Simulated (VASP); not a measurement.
# KTlO2 (R-3m) in VASP: G0W0 quasiparticle levels with LDA

Aim: the G0W0 quasiparticle levels of KTlO2 with LDA.

All numbers are computed with VASP 6.6.1; they aren't measurements. Logs are shortened: lines on timing, memory, paths and dates and some standing lists are left out, and cuts for length are marked.

## (1) The cell of the first run

Symmetry: R-3m, No. 166, trigonal system. Conventional cell: a = 3.449 Å, b = 3.449 Å, c = 18.301 Å, α = 90.00°, β = 90.00°, γ = 120.00°. K (site symmetry -3m) has 6 O at 2.72 Å and 6 K at 3.45 Å and 6 Tl at 3.64 Å within 3.7 Å. Within 3.1 Å of Tl (site symmetry -3m) lie 6 O at 2.32 Å. Within 3.2 Å of O (site symmetry 3m) lie 3 Tl at 2.32 Å and 3 K at 2.72 Å and 3 O at 3.11 Å.

## (2) G0W0 quasiparticle levels, LDA

Contents of POSCAR:

```
KTlO2
1.0
    1.7244060879      0.9955863191      6.1002391936
   -1.7244060879      0.9955863191      6.1002391936
    0.0000000000     -1.9911726381      6.1002391936
K Tl O
1 1 2
Direct
    0.5000000000      0.5000000000      0.5000000000
    0.0000000000      0.0000000000      0.0000000000
    0.7319728290      0.7319728290      0.7319728290
    0.2680271710      0.2680271710      0.2680271710
```

Contents of INCAR.step1:

```
SYSTEM = KTlO2
  PREC = Accurate
  ENCUT = 500
  EDIFF = 1E-8
  ISMEAR = 0
  SIGMA = 0.01
  LREAL = .False.
  LASPH = .True.
  NELM = 100
  ALGO = Normal
  LWAVE = .True.
  LCHARG = .False.
```

Contents of INCAR.step2:

```
SYSTEM = KTlO2
  PREC = Accurate
  ENCUT = 500
  EDIFF = 1E-8
  ISMEAR = 0
  SIGMA = 0.01
  LREAL = .False.
  LASPH = .True.
  NELM = 1
  ALGO = Exact
  LWAVE = .True.
  LCHARG = .False.
  NBANDS = 254
  LOPTICS = .True.
  ISTART = 1
```

Contents of INCAR.step3:

```
SYSTEM = KTlO2
  PREC = Accurate
  ENCUT = 500
  EDIFF = 1E-8
  ISMEAR = 0
  SIGMA = 0.01
  LREAL = .False.
  LASPH = .True.
  ALGO = EVGW0
  LWAVE = .False.
  LCHARG = .False.
  NELMGW = 1
  NBANDS = 254
  ENCUTGW = 140.0
  NOMEGA = 96
  PRECFOCK = Fast
  ISTART = 1
  NBANDSGW = 26
  OMEGAMAX = 20
```

Contents of KPOINTS:

```
Automatic mesh
0
Gamma
  4 4 4
  0 0 0
```

Potentials or basis: VASP PAW LDA potentials, release 64 (K_sv_GW, Tl_d_GW, O_GW).

Started as:

```
> cat potpaw_LDA.64/K_sv_GW/POTCAR potpaw_LDA.64/Tl_d_GW/POTCAR potpaw_LDA.64/O_GW/POTCAR > POTCAR
> cp INCAR.step1 INCAR
> mpirun -np 1 vasp_std > vasp.out
> cp INCAR.step2 INCAR
> mpirun -np 1 vasp_std > vasp.out
> cp INCAR.step3 INCAR
> mpirun -np 1 vasp_std > vasp.out
```

OUTCAR:

```text
SYSTEM = KTlO2
   PREC = Accurate
   ENCUT = 500
   EDIFF = 1E-8
   ISMEAR = 0
   LREAL = .False.
   LASPH = .True.
   NELMGW = 1
   ENCUTGW = 140.0
   PRECFOCK = Fast
   ISTART = 1

 ion  position               nearest neighbor table
   1  0.500  0.500  0.500-   4 2.72   4 2.72   3 2.72   3 2.72   4 2.72   3 2.72
   2  0.000  0.000  0.000-   3 2.32   3 2.32   4 2.32   4 2.32   3 2.32   4 2.32
   3  0.732  0.732  0.732-   2 2.32   2 2.32   2 2.32   1 2.72   1 2.72   1 2.72
   4  0.268  0.268  0.268-   2 2.32   2 2.32   2 2.32   1 2.72   1 2.72   1 2.72

  LATTYP: Found a trigonal (rhomboedric) cell.
 ALAT       =     6.4169842367
 COS(alpha) =     0.8555734139

  Lattice vectors:

 A1 = (   1.7244060879,   0.9955863191,   6.1002391936)
 A2 = (  -1.7244060879,   0.9955863191,   6.1002391936)
 A3 = (   0.0000000000,  -1.9911726381,   6.1002391936)

Analysis of symmetry for initial positions (statically):
=====================================================================
 Subroutine PRICEL returns:
 Original cell was already a primitive cell.

 Routine SETGRP: Setting up the symmetry group for a
 trigonal (rhombohedral) supercell.

 Subroutine GETGRP returns: Found 12 space group operations
 (whereof 12 operations were pure point group operations)
 out of a pool of 12 trial point group operations.

The static configuration has the point symmetry D_3d.

Analysis of symmetry for dynamics (positions and initial velocities):
=====================================================================
 Subroutine PRICEL returns:
 Original cell was already a primitive cell.

 Routine SETGRP: Setting up the symmetry group for a
 trigonal (rhombohedral) supercell.

 Subroutine GETGRP returns: Found 12 space group operations
 (whereof 12 operations were pure point group operations)
 out of a pool of 12 trial point group operations.

The dynamic configuration has the point symmetry D_3d.

 Subroutine INISYM returns: Found 12 space group operations
 (whereof 12 operations are pure point group operations),
 and found     1 'primitive' translations

----------------------------------------------------------------------------------------

                                     Primitive cell

  volume of cell :      62.8372

  direct lattice vectors                    reciprocal lattice vectors
     1.724406088  0.995586319  6.100239194     0.289954903  0.167405541  0.054642666
    -1.724406088  0.995586319  6.100239194    -0.289954903  0.167405541  0.054642666
     0.000000000 -1.991172638  6.100239194     0.000000000 -0.334811083  0.054642666

  length of vectors
     6.416984237  6.416984237  6.416984237     0.339240743  0.339240743  0.339240743

  position of ions in fractional coordinates (direct lattice)
     0.500000000  0.500000000  0.500000000
     0.000000000  0.000000000  0.000000000
     0.731972829  0.731972829  0.731972829
     0.268027171  0.268027171  0.268027171

  ion indices of the primitive-cell ions
   primitive index   ion index
                 1           1
                 2           2
                 3           3
                 4           4

----------------------------------------------------------------------------------------

 KPOINTS: Automatic mesh

Automatic generation of k-mesh.
 Grid dimensions read from file:
 generate k-points for:    4    4    4

 Generating k-lattice:

  Cartesian coordinates                     Fractional coordinates (reciprocal lattice)
     0.072488726  0.041851385  0.013660667     0.250000000  0.000000000  0.000000000
    -0.072488726  0.041851385  0.013660667     0.000000000  0.250000000  0.000000000
     0.000000000 -0.083702771  0.013660667    -0.000000000 -0.000000000  0.250000000

  Length of vectors
     0.084810186  0.084810186  0.084810186

  Shift w.r.t. Gamma in fractional coordinates (k-lattice)
     0.000000000  0.000000000  0.000000000

 Subroutine IBZKPT returns following result:
 ===========================================

 Found     13 irreducible k-points:

 Following reciprocal coordinates:
            Coordinates               Weight
  0.000000  0.000000  0.000000      1.000000
  0.250000 -0.000000 -0.000000      6.000000
  0.500000 -0.000000 -0.000000      3.000000
  0.250000  0.250000  0.000000      6.000000
  0.500000  0.250000  0.000000     12.000000
 -0.250000  0.250000  0.000000      6.000000
  0.500000  0.500000  0.000000      3.000000
  0.250000  0.250000  0.250000      2.000000
  0.500000  0.250000  0.250000      6.000000
 -0.250000  0.250000  0.250000      6.000000
  0.500000  0.500000  0.250000      6.000000
 -0.250000  0.500000  0.250000      6.000000
  0.500000  0.500000  0.500000      1.000000
   k-points           NKPTS =     13   k-points in BZ     NKDIM =     64   number of bands    NBANDS=    254
   number of dos      NEDOS =    301   number of ions     NIONS =      4
   total plane-waves  NPLWV = 110592
   dimension x,y,z NGX =    48 NGY =   48 NGZ =   48
   dimension x,y,z NGXF=    96 NGYF=   96 NGZF=   96
   ions per type =               1   1   2
   NGX,Y,Z   is equivalent  to a cutoff of  12.44, 12.44, 12.44 a.u.
   NGXF,Y,Z  is equivalent  to a cutoff of  24.87, 24.87, 24.87 a.u.
 SYSTEM =  KTlO2
   PREC   = accura    normal or accurate (medium, high low for compatibility)
   ISTART =      1    job   : 0-new  1-cont  2-samecut
   ICHARG =      0    charge: 1-file 2-atom 10-const
   ISPIN  =      1    spin polarized calculation?
   LNONCOLLINEAR =      F non collinear calculations
   LSORBIT =      F    spin-orbit coupling
   LASPH  =      T    aspherical Exc in radial PAW
   ENCUT  =  500.0 eV  36.75 Ry    6.06 a.u.  11.70 11.70 11.70*2*pi/ulx,y,z
   NELM   =     60;   NELMIN=  2; NELMDL=  0     # of ELM steps
   EDIFF  = 0.1E-07   stopping-criterion for ELM
   LREAL  =      F    real-space projection
   EDIFFG = 0.1E-06   stopping-criterion for IOM
   NSW    =      0    number of steps for IOM
   IBRION =     -1    ionic relax: 0-MD 1-quasi-New 2-CG
   NFREE  =      0    steps in history (QN), initial steepest desc. (CG)
   ISIF   =      0    stress and relaxation
   ISYM   =      3    0-nonsym 1-usesym 2-fastsym
   POTIM  = 0.5000    time-step for ionic-motion
   TEBEG  =    0.0;   TEEND  =   0.0 temperature during run
   PSTRESS=    0.0 pullay stress
   NELECT =      36.0000    total number of electrons
   NUPDOWN=      -1.0000    fix difference up-down
   EMIN   =  10.00;   EMAX   =-10.00  energy-range for DOS
   EFERMI =   0.00;   METHOD = LEGACY
   ISMEAR =     0;   SIGMA  =   0.01  broadening in eV -4-tet -1-fermi 0-gaus
   EFERMI_NEDOS =   21; number of points for ismear=-14 and -15
   IALGO  =     38    algorithm
   IMIX   =      4    mixing-type and parameters
     AMIX     =   0.40;   BMIX     =  1.00
     AMIX_MAG =   1.60;   BMIX_MAG =  1.00
  volume/ion in A,a.u.               =      15.71       106.01
  Fermi-wavevector in a.u.,A,eV,Ry     =   1.359680  2.569423 25.153506  1.848731
  Thomas-Fermi vector in A             =   2.486407
   LORBIT       =      0    0 simple, 1 ext, 2 COOP (PROOUT), +10 PAW based schemes
   GGA     = CA    functional components
   LHFCALC =     T    Hartree Fock is set to
   PRECFOCK=fast      Normal, Fast or Accurate (Low or Medium for compatibility)
   ENCUT4O =  -1.0   cutoff for four orbital integrals eV
   NKREDX  =     1    reduce k-point grid by
   NKREDY  =     1    reduce k-point grid by
   NKREDZ  =     1    reduce k-point grid by
   AEXX    =    1.0000 exact exchange contribution
   HFSCREEN=    0.0000 screening length (either q_TF or 0.3 A-1)
   HFSCREENC=   0.0000 screening length for correlation (either q_TF or 0.3 A-1)
   ENCUTFOCK=  -1.0 apply spherical cutoff to Coloumb kernel
   IVDW    =     0    specifies the selected vdW correction
   LEPSILON=     F    determine dielectric tensor
   LRPA    =     F    only Hartree local field effects (RPA)
   LRPAFORCE           =     F    calculate RPA forces
   ENCUTGW             = 140.0    cutoff for response function in eV
   ENCUTGWSOFT         = 112.0    soft cutoff for Coulomb kernel in GW response function in eV
   ENCUTLF             =  -1.0    cutoff for local field effects
   NELMGW              =     1    number of iterations in solving QP/BSE equation
   NELMHF              =     1    number of iterations in the inner HF iteration
   NKREDLFX            =     1    NKREDLFY  =   1   NKREDLFZ  =   1
 non-spin polarized calculation
 Gauss-broadening in eV      SIGMA  =   0.01
  energy-cutoff  :      500.00
  volume of cell :       62.84
 maximum number of plane-waves:      1625
 NGX is ok and might be reduce to    48
  NGX = 28; NGY = 28; NGZ = 28
   NGX = 23   NGY = 23   NGZ = 23
 maximum number of plane-waves:       252
 NGX is ok and might be reduce to    28

 QP shifts <psi_nk| G(iteration)W_0 |psi_nk>: iteration 1
 for sc-GW calculations column KS-energies equals QP-energies in previous step
 and V_xc(KS)=  KS-energies - (<T + V_ion + V_H > + <T+V_H+V_ion>^1  + <V_x>^1)

 k-point   1 :       0.0000    0.0000    0.0000
  band No.  KS-energies  QP-energies   sigma(KS)   V_xc(KS)     V^pw_x(r,r')   Z            occupation Imag(sigma)

      1    -121.5387    -133.0081     -26.8648     -11.1342     -34.6421       0.7291       2.0000       0.5411
      2     -25.5706     -26.8533     -20.3493     -18.1277     -30.5728       0.5774       2.0000       0.6202
      3     -14.1254     -14.8603     -19.4144     -18.0928     -29.3895       0.5561       2.0000       1.0453
      4     -13.3810     -14.3249     -20.2630     -18.7402     -30.0751       0.6198       2.0000       1.1060
      5      -9.0043     -11.0961     -20.8860     -18.0993     -25.0676       0.7506       2.0000       0.1434
      6      -8.9162     -11.1277     -21.0431     -18.1554     -24.8811       0.7658       2.0000       0.0894
[... 18 lines left out ...]
     25      13.3769      15.6941     -11.1821     -14.1576      -6.5087       0.7788       0.0000      -0.1438
     26      13.3769      15.6941     -11.1821     -14.1576      -6.5087       0.7788       0.0000      -0.1438

 k-point   2 :       0.2500   -0.0000   -0.0000
  band No.  KS-energies  QP-energies   sigma(KS)   V_xc(KS)     V^pw_x(r,r')   Z            occupation Imag(sigma)

      1    -121.5386    -133.0410     -26.8650     -11.1339     -34.6421       0.7312       2.0000       0.5405
      2     -25.5010     -26.7956     -20.4397     -18.1976     -30.6321       0.5774       2.0000       0.6059
      3     -13.8274     -14.6432     -19.8086     -18.3908     -29.7190       0.5754       2.0000       1.0633
      4     -13.4332     -14.3472     -20.3008     -18.7858     -30.1436       0.6033       2.0000       1.0365
      5      -9.3478     -11.5189     -20.4812     -17.6003     -24.4286       0.7536       2.0000       0.1190
      6      -9.1252     -11.2476     -20.6041     -17.7795     -24.7115       0.7514       2.0000       0.1465
[... 318 lines left out ...]
     25      12.6953      14.5961     -12.1588     -14.6452      -7.4571       0.7645       0.0000      -0.1805
     26      12.9564      14.3315     -11.4554     -13.2502      -6.4853       0.7662       0.0000      -0.2475

 k-point  13 :       0.5000    0.5000    0.5000
  band No.  KS-energies  QP-energies   sigma(KS)   V_xc(KS)     V^pw_x(r,r')   Z            occupation Imag(sigma)

      1    -121.5386    -133.0422     -26.8648     -11.1336     -34.6421       0.7313       2.0000       0.5411
      2     -25.5700     -26.8564     -20.3513     -18.1287     -30.5737       0.5788       2.0000       0.6195
      3     -14.2706     -14.9983     -19.2162     -17.8917     -29.1361       0.5495       2.0000       1.0310
      4     -13.1840     -14.1077     -20.5607     -19.0888     -30.5533       0.6276       2.0000       1.1367
      5      -9.1309     -11.2208     -20.5086     -17.7087     -24.6391       0.7464       2.0000       0.1517
      6      -8.9193     -11.1208     -21.0330     -18.1463     -24.8755       0.7626       2.0000       0.0902
[... 18 lines left out ...]
     25      12.3492      14.1276     -10.4661     -12.7075      -5.8793       0.7935       0.0000      -0.1081
     26      14.5035      15.3372      -9.6715     -10.7434      -4.6069       0.7778       0.0000      -0.3477
```

It took 49 min on 1 thread of AMD EPYC 9R45 (Zen 5), shared host; peak memory 1.1 GiB.

What came out:

- Quasiparticle gap: 1.82 eV
- Least direct quasiparticle gap: 1.94 eV
- Band gap of the starting levels on the mesh: 0.90 eV
- Least direct gap of the starting levels on the mesh: 1.02 eV

Caveat: the k points lie up to 0.53 Å⁻¹ apart; bands, screening cutoff and mesh are small and nothing is extrapolated, so the quasiparticle values aren't converged; spin-orbit coupling is left out, which moves the levels of the heavy elements.
